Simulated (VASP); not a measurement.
# BiP (R3m) in VASP: single point with PBEsol

Aim: the single point of BiP with PBEsol.

Everything below comes from runs of VASP 6.6.1. Logs are shortened: lines on timing, memory, paths and dates and some standing lists are left out, and cuts for length are marked.

### 1 The cell of the first run

Symmetry: R3m, No. 160, trigonal system. The conventional cell has a = 4.056 Å, b = 4.056 Å, c = 10.530 Å, α = 90.00°, β = 90.00°, γ = 120.00°. P (site symmetry 3m) has 6 Bi at 2.63 to 3.29 Å within 3.5 Å. Bi (site symmetry 3m) has 6 P at 2.63 to 3.29 Å within 3.5 Å.

### 2 Single point, PBEsol (Sb replaced by P, lengths x 0.933, strained)

Input file INCAR:

```
SYSTEM = BiP
PREC = Accurate
ENCUT = 520
EDIFF = 1E-7
ISMEAR = 0
SIGMA = 0.01
LREAL = .FALSE.
LASPH = .TRUE.
NELM = 100
ALGO = Normal
ISIF = 2
LWAVE = .FALSE.
LCHARG = .FALSE.
GGA = PS
NBANDS = 17
```

Input file KPOINTS:

```
Automatic mesh
0
G
  12 12 12
  0 0 0
```

Input file POSCAR:

```
BiP
1.0
    2.0280422894      1.1708907617      3.5098829394
   -2.0280422894      1.1708907617      3.5098829394
    0.0000000000     -2.3417815233      3.5098829394
P Bi
1 1
Direct
    0.7764165887      0.7764165887      0.7764165887
    0.2235820613      0.2235820613      0.2235820613
```

Potentials or basis: VASP PAW PBE potentials, release 64 (P, Bi_d).

On the command line:

```sh
> cat potpaw_PBE.64/P/POTCAR potpaw_PBE.64/Bi_d/POTCAR > POTCAR
> mpirun -np 1 vasp_std > vasp.out
```

OUTCAR:

```text
SYSTEM = BiP
   PREC = Accurate
   ENCUT = 520
   EDIFF = 1E-7
   ISMEAR = 0
   LREAL = .FALSE.
   LASPH = .TRUE.
   NELM = 100
   ISIF = 2
   GGA = PS

 ion  position               nearest neighbor table
   1  0.776  0.776  0.776-   2 2.63   2 2.63   2 2.63   2 3.29   2 3.29   2 3.29
   2  0.224  0.224  0.224-   1 2.63   1 2.63   1 2.63   1 3.29   1 3.29   1 3.29

  LATTYP: Found a trigonal (rhomboedric) cell.
 ALAT       =     4.2193860871
 COS(alpha) =     0.5379537219

  Lattice vectors:

 A1 = (   2.0280422894,   1.1708907617,   3.5098829394)
 A2 = (  -2.0280422894,   1.1708907617,   3.5098829394)
 A3 = (   0.0000000000,  -2.3417815233,   3.5098829394)

Analysis of symmetry for initial positions (statically):
=====================================================================
 Subroutine PRICEL returns:
 Original cell was already a primitive cell.

 Routine SETGRP: Setting up the symmetry group for a
 trigonal (rhombohedral) supercell.

 Subroutine GETGRP returns: Found  6 space group operations
 (whereof  6 operations were pure point group operations)
 out of a pool of 12 trial point group operations.

The static configuration has the point symmetry C_3v.

Analysis of symmetry for dynamics (positions and initial velocities):
=====================================================================
 Subroutine PRICEL returns:
 Original cell was already a primitive cell.

 Routine SETGRP: Setting up the symmetry group for a
 trigonal (rhombohedral) supercell.

 Subroutine GETGRP returns: Found  6 space group operations
 (whereof  6 operations were pure point group operations)
 out of a pool of 12 trial point group operations.

The dynamic configuration has the point symmetry C_3v.

 Subroutine INISYM returns: Found  6 space group operations
 (whereof  6 operations are pure point group operations),
 and found     1 'primitive' translations

----------------------------------------------------------------------------------------

                                     Primitive cell

  volume of cell :      50.0077

  direct lattice vectors                    reciprocal lattice vectors
     2.028042289  1.170890762  3.509882939     0.246543182  0.142341773  0.094969929
    -2.028042289  1.170890762  3.509882939    -0.246543182  0.142341773  0.094969929
     0.000000000 -2.341781523  3.509882939     0.000000000 -0.284683545  0.094969929

  length of vectors
     4.219386087  4.219386087  4.219386087     0.300106662  0.300106662  0.300106662

  position of ions in fractional coordinates (direct lattice)
     0.776416589  0.776416589  0.776416589
     0.223582061  0.223582061  0.223582061

  ion indices of the primitive-cell ions
   primitive index   ion index
                 1           1
                 2           2

----------------------------------------------------------------------------------------

 KPOINTS: Automatic mesh

Automatic generation of k-mesh.
 Grid dimensions read from file:
 generate k-points for:   12   12   12

 Generating k-lattice:

  Cartesian coordinates                     Fractional coordinates (reciprocal lattice)
     0.020545265  0.011861814  0.007914161     0.083333333 -0.000000000 -0.000000000
    -0.020545265  0.011861814  0.007914161    -0.000000000  0.083333333 -0.000000000
     0.000000000 -0.023723629  0.007914161    -0.000000000 -0.000000000  0.083333333

  Length of vectors
     0.025008888  0.025008888  0.025008888

  Shift w.r.t. Gamma in fractional coordinates (k-lattice)
     0.000000000  0.000000000  0.000000000

 Subroutine IBZKPT returns following result:
 ===========================================

 Found    189 irreducible k-points:

 Following reciprocal coordinates:
            Coordinates               Weight
  0.000000  0.000000  0.000000      1.000000
  0.083333  0.000000 -0.000000      6.000000
  0.166667  0.000000  0.000000      6.000000
  0.250000  0.000000  0.000000      6.000000
  0.333333  0.000000  0.000000      6.000000
  0.416667  0.000000  0.000000      6.000000
[... 16 lines left out ...]
  0.500000  0.166667  0.000000     12.000000
 -0.416667  0.166667  0.000000     12.000000
 [... further k-points ...]
   k-points           NKPTS =    189   k-points in BZ     NKDIM =    189   number of bands    NBANDS=     17
   number of dos      NEDOS =    301   number of ions     NIONS =      2
   total plane-waves  NPLWV =  32768
   dimension x,y,z NGX =    32 NGY =   32 NGZ =   32
   dimension x,y,z NGXF=    64 NGYF=   64 NGZF=   64
   ions per type =               1   1
   NGX,Y,Z   is equivalent  to a cutoff of  12.61, 12.61, 12.61 a.u.
   NGXF,Y,Z  is equivalent  to a cutoff of  25.22, 25.22, 25.22 a.u.
 SYSTEM =  BiP
   PREC   = accura    normal or accurate (medium, high low for compatibility)
   ISTART =      0    job   : 0-new  1-cont  2-samecut
   ICHARG =      2    charge: 1-file 2-atom 10-const
   ISPIN  =      1    spin polarized calculation?
   LNONCOLLINEAR =      F non collinear calculations
   LSORBIT =      F    spin-orbit coupling
   LASPH  =      T    aspherical Exc in radial PAW
   ENCUT  =  520.0 eV  38.22 Ry    6.18 a.u.   7.85  7.85  7.85*2*pi/ulx,y,z
   NELM   =    100;   NELMIN=  2; NELMDL= -5     # of ELM steps
   EDIFF  = 0.1E-06   stopping-criterion for ELM
   LREAL  =      F    real-space projection
   EDIFFG = 0.1E-05   stopping-criterion for IOM
   NSW    =      0    number of steps for IOM
   IBRION =     -1    ionic relax: 0-MD 1-quasi-New 2-CG
   NFREE  =      0    steps in history (QN), initial steepest desc. (CG)
   ISIF   =      2    stress and relaxation
   ISYM   =      2    0-nonsym 1-usesym 2-fastsym
   POTIM  = 0.5000    time-step for ionic-motion
   TEBEG  =    0.0;   TEEND  =   0.0 temperature during run
   PSTRESS=    0.0 pullay stress
   NELECT =      20.0000    total number of electrons
   NUPDOWN=      -1.0000    fix difference up-down
   EMIN   =  10.00;   EMAX   =-10.00  energy-range for DOS
   EFERMI =   0.00;   METHOD = LEGACY
   ISMEAR =     0;   SIGMA  =   0.01  broadening in eV -4-tet -1-fermi 0-gaus
   EFERMI_NEDOS =   21; number of points for ismear=-14 and -15
   IALGO  =     38    algorithm
   IMIX   =      4    mixing-type and parameters
     AMIX     =   0.40;   BMIX     =  1.00
     AMIX_MAG =   1.60;   BMIX_MAG =  1.00
  volume/ion in A,a.u.               =      25.00       168.73
  Fermi-wavevector in a.u.,A,eV,Ry     =   1.206162  2.279316 19.794129  1.454827
  Thomas-Fermi vector in A             =   2.341838
   LORBIT       =      0    0 simple, 1 ext, 2 COOP (PROOUT), +10 PAW based schemes
   GGA     = PS    functional components
   LHFCALC =     F    Hartree Fock is set to
   AEXX    =    0.0000 exact exchange contribution
   IVDW    =     0    specifies the selected vdW correction
   LEPSILON=     F    determine dielectric tensor
   LRPA    =     F    only Hartree local field effects (RPA)
 non-spin polarized calculation
 Gauss-broadening in eV      SIGMA  =   0.01
  energy-cutoff  :      520.00
  volume of cell :       50.01
 maximum number of plane-waves:      1376
   NGX = 15   NGY = 15   NGZ = 15

 number of electron      20.0000002 magnetization

 Free energy of the ion-electron system (eV)
  ---------------------------------------------------
  ext. energy  EPLUGINS =         0.00000000
  ---------------------------------------------------
  free energy    TOTEN  =        -9.80065861 eV

  energy without entropy =       -9.80065861  energy(sigma->0) =       -9.80065861

 E-fermi :   7.0430     XC(G=0): -10.2185

 val. band max:        7.0023166753   @ k =   0.3333   0.1667   0.1667
 cond. band min:       7.2345455658   @ k =   0.5000   0.0000   0.0000
 fundamental gap:      0.2322288905
 Fermi energy:         7.0430040966

 k-point     1 :       0.0000    0.0000    0.0000
  band No.  band energies     occupation
      1     -15.8321      2.00000
      2     -15.8321      2.00000
      3     -15.8042      2.00000
      4     -15.7946      2.00000
      5     -15.7946      2.00000
      6      -7.0794      2.00000
[... 9 lines left out ...]
     16      14.1669      0.00000
     17      14.7273      0.00000

 k-point     2 :       0.0833    0.0000   -0.0000
  band No.  band energies     occupation
      1     -15.8333      2.00000
      2     -15.8304      2.00000
      3     -15.8023      2.00000
      4     -15.7945      2.00000
      5     -15.7945      2.00000
      6      -6.9940      2.00000
[... 9 lines left out ...]
     16      13.8377      0.00000
     17      15.2585      0.00000

 k-point     3 :       0.1667    0.0000    0.0000
  band No.  band energies     occupation
      1     -15.8366      2.00000
      2     -15.8264      2.00000
      3     -15.7978      2.00000
      4     -15.7939      2.00000
      5     -15.7938      2.00000
      6      -6.7394      2.00000
[... 9 lines left out ...]
     16      13.5562      0.00000
     17      16.5146      0.00000

 k-point     4 :       0.2500    0.0000    0.0000
  band No.  band energies     occupation
      1     -15.8412      2.00000
      2     -15.8226      2.00000
      3     -15.7957      2.00000
      4     -15.7909      2.00000
      5     -15.7886      2.00000
      6      -6.3217      2.00000
[... 9 lines left out ...]
     16      13.8807      0.00000
     17      18.0892      0.00000

 k-point     5 :       0.3333    0.0000    0.0000
  band No.  band energies     occupation
      1     -15.8460      2.00000
      2     -15.8210      2.00000
      3     -15.7955      2.00000
      4     -15.7858      2.00000
      5     -15.7813      2.00000
      6      -5.7575      2.00000
[... 9 lines left out ...]
     16      14.7425      0.00000
     17      19.1149      0.00000

 k-point     6 :       0.4167    0.0000    0.0000
  band No.  band energies     occupation
      1     -15.8495      2.00000
      2     -15.8210      2.00000
      3     -15.7955      2.00000
      4     -15.7809      2.00000
      5     -15.7759      2.00000
      6      -5.1034      2.00000
[... 9 lines left out ...]
     16      15.7596      0.00000
     17      18.1029      0.00000

 k-point     7 :       0.5000    0.0000    0.0000
  band No.  band energies     occupation
      1     -15.8508      2.00000
      2     -15.8212      2.00000
      3     -15.7955      2.00000
      4     -15.7789      2.00000
      5     -15.7738      2.00000
      6      -4.6818      2.00000
[... 9 lines left out ...]
     16      16.4640      0.00000
     17      17.2343      0.00000

 k-point     8 :       0.0833    0.0833   -0.0000
  band No.  band energies     occupation
      1     -15.8340      2.00000
      2     -15.8302      2.00000
      3     -15.8024      2.00000
      4     -15.7950      2.00000
      5     -15.7930      2.00000
      6      -6.9729      2.00000
[... 9 lines left out ...]
     16      13.9720      0.00000
     17      15.4273      0.00000
[... 203 lines left out ...]
      1     -15.8394      2.00000
      2     -15.8249      2.00000
      3     -15.8019      2.00000
      4     -15.7917      2.00000
      5     -15.7886      2.00000
      6      -6.6577      2.00000
[... 9 lines left out ...]
     16      14.4668      0.00000
     17      15.8478      0.00000

 k-point    20 :       0.2500    0.1667    0.0000
  band No.  band energies     occupation
      1     -15.8425      2.00000
      2     -15.8225      2.00000
      3     -15.8026      2.00000
      4     -15.7869      2.00000
      5     -15.7859      2.00000
      6      -6.3692      2.00000
[... 9 lines left out ...]
     16      15.1368      0.00000
     17      16.4687      0.00000

 k-point    21 :       0.3333    0.1667    0.0000
  band No.  band energies     occupation
      1     -15.8447      2.00000
      2     -15.8216      2.00000
      3     -15.8016      2.00000
      4     -15.7843      2.00000
      5     -15.7801      2.00000
      6      -5.9263      2.00000
[... 9 lines left out ...]
     16      15.5734      0.00000
     17      17.7202      0.00000

 k-point    22 :       0.4167    0.1667   -0.0000
  band No.  band energies     occupation
      1     -15.8464      2.00000
      2     -15.8220      2.00000
      3     -15.7984      2.00000
      4     -15.7834      2.00000
      5     -15.7748      2.00000
      6      -5.3521      2.00000
[... 9 lines left out ...]
     16      16.3707      0.00000
     17      17.8630      0.00000

 k-point    23 :       0.5000    0.1667    0.0000
  band No.  band energies     occupation
      1     -15.8474      2.00000
      2     -15.8225      2.00000
      3     -15.7944      2.00000
      4     -15.7829      2.00000
      5     -15.7726      2.00000
      6      -4.7256      2.00000
[... 9 lines left out ...]
     16      16.7316      0.00000
     17      17.3827      0.00000

 k-point    24 :      -0.4167    0.1667    0.0000
  band No.  band energies     occupation
      1     -15.8473      2.00000
      2     -15.8226      2.00000
      3     -15.7926      2.00000
      4     -15.7824      2.00000
      5     -15.7737      2.00000
      6      -4.4833      2.00000
[... 9 lines left out ...]
     16      15.8712      0.00000
     17      18.1400      0.00000

 [... further k-points ...]
[... 5 lines left out ...]
  --------------------------------------------------------------------------------------
  -------------------------------------------------------------------------------------
  Total        1.2683036      1.2683036      1.1779042     -0.0000000      0.0000000      0.0000000
  in kB       40.6346523     40.6346523     37.7383828     -0.0000000      0.0000000      0.0000000
  external PRESSURE =      39.6692292 kB  Pullay stress =       0.0000000 kB

 VOLUME and BASIS-vectors are now :
 -----------------------------------------------------------------------------
  energy-cutoff  :      520.00
  volume of cell :       50.01
      direct lattice vectors                 reciprocal lattice vectors
     2.028042289  1.170890762  3.509882939     0.246543182  0.142341773  0.094969929
    -2.028042289  1.170890762  3.509882939    -0.246543182  0.142341773  0.094969929
     0.000000000 -2.341781523  3.509882939     0.000000000 -0.284683545  0.094969929

 POSITION                                       TOTAL-FORCE (eV/Angst)
 -----------------------------------------------------------------------------------
      0.00000      0.00000      8.17539         0.000000     -0.000000     -1.302569
      0.00000      0.00000      2.35424         0.000000      0.000000      1.302569
 -----------------------------------------------------------------------------------
    total drift:                                0.000000     -0.000000     -0.000360

  FREE ENERGIE OF THE ION-ELECTRON SYSTEM (eV)
  ---------------------------------------------------
  free  energy   TOTEN  =        -9.8006586070 eV

  energy  without entropy=       -9.8006586070  energy(sigma->0) =       -9.80065861
```

Wall time 2 min (1 thread of Intel Xeon Platinum 8259CL at 2.50GHz (Skylake/Cascade Lake), shared host); peak memory 0.29 GiB.

What came out:

```yaml
Free_energy: -9.8007 eV
Pressure: 4.0 GPa
Largest_force: 1.303 eV/Å
Band_gap_on_the_k_mesh: 0.23 eV (least direct gap 0.38 eV)
```

Forces on the atoms (eV/Å):
```
P    0.000  0.000 -1.303
Bi   0.000  0.000  1.303
```

Levels at points of the mesh, in eV from the valence-band top:
```
           k point  band 7  band 8  band 9  band 10  band 11  band 12  band 13  band 14
(0.00, 0.00, 0.00)   -5.27   -1.83   -1.83    -1.34     2.08     3.45     3.45     6.47
(0.50, 0.00, 0.00)  -10.22   -2.30   -1.82    -0.15     0.23     1.47     1.95     8.20
(0.50, 0.50, 0.00)   -8.89   -5.18   -3.75    -3.24     1.64     6.04     6.98     7.12
(0.50, 0.50, 0.50)   -8.92   -1.52   -1.52    -1.09     1.07     1.07     1.86     7.50
```

Caveat: the cell differs from its parent crystal (Sb replaced by P, lengths x 0.933, strained); the cell stands under pressure; the PAW data sets were made with another functional, which shifts forces and pressure a little; spin-orbit coupling is left out, which moves the levels of the heavy elements.
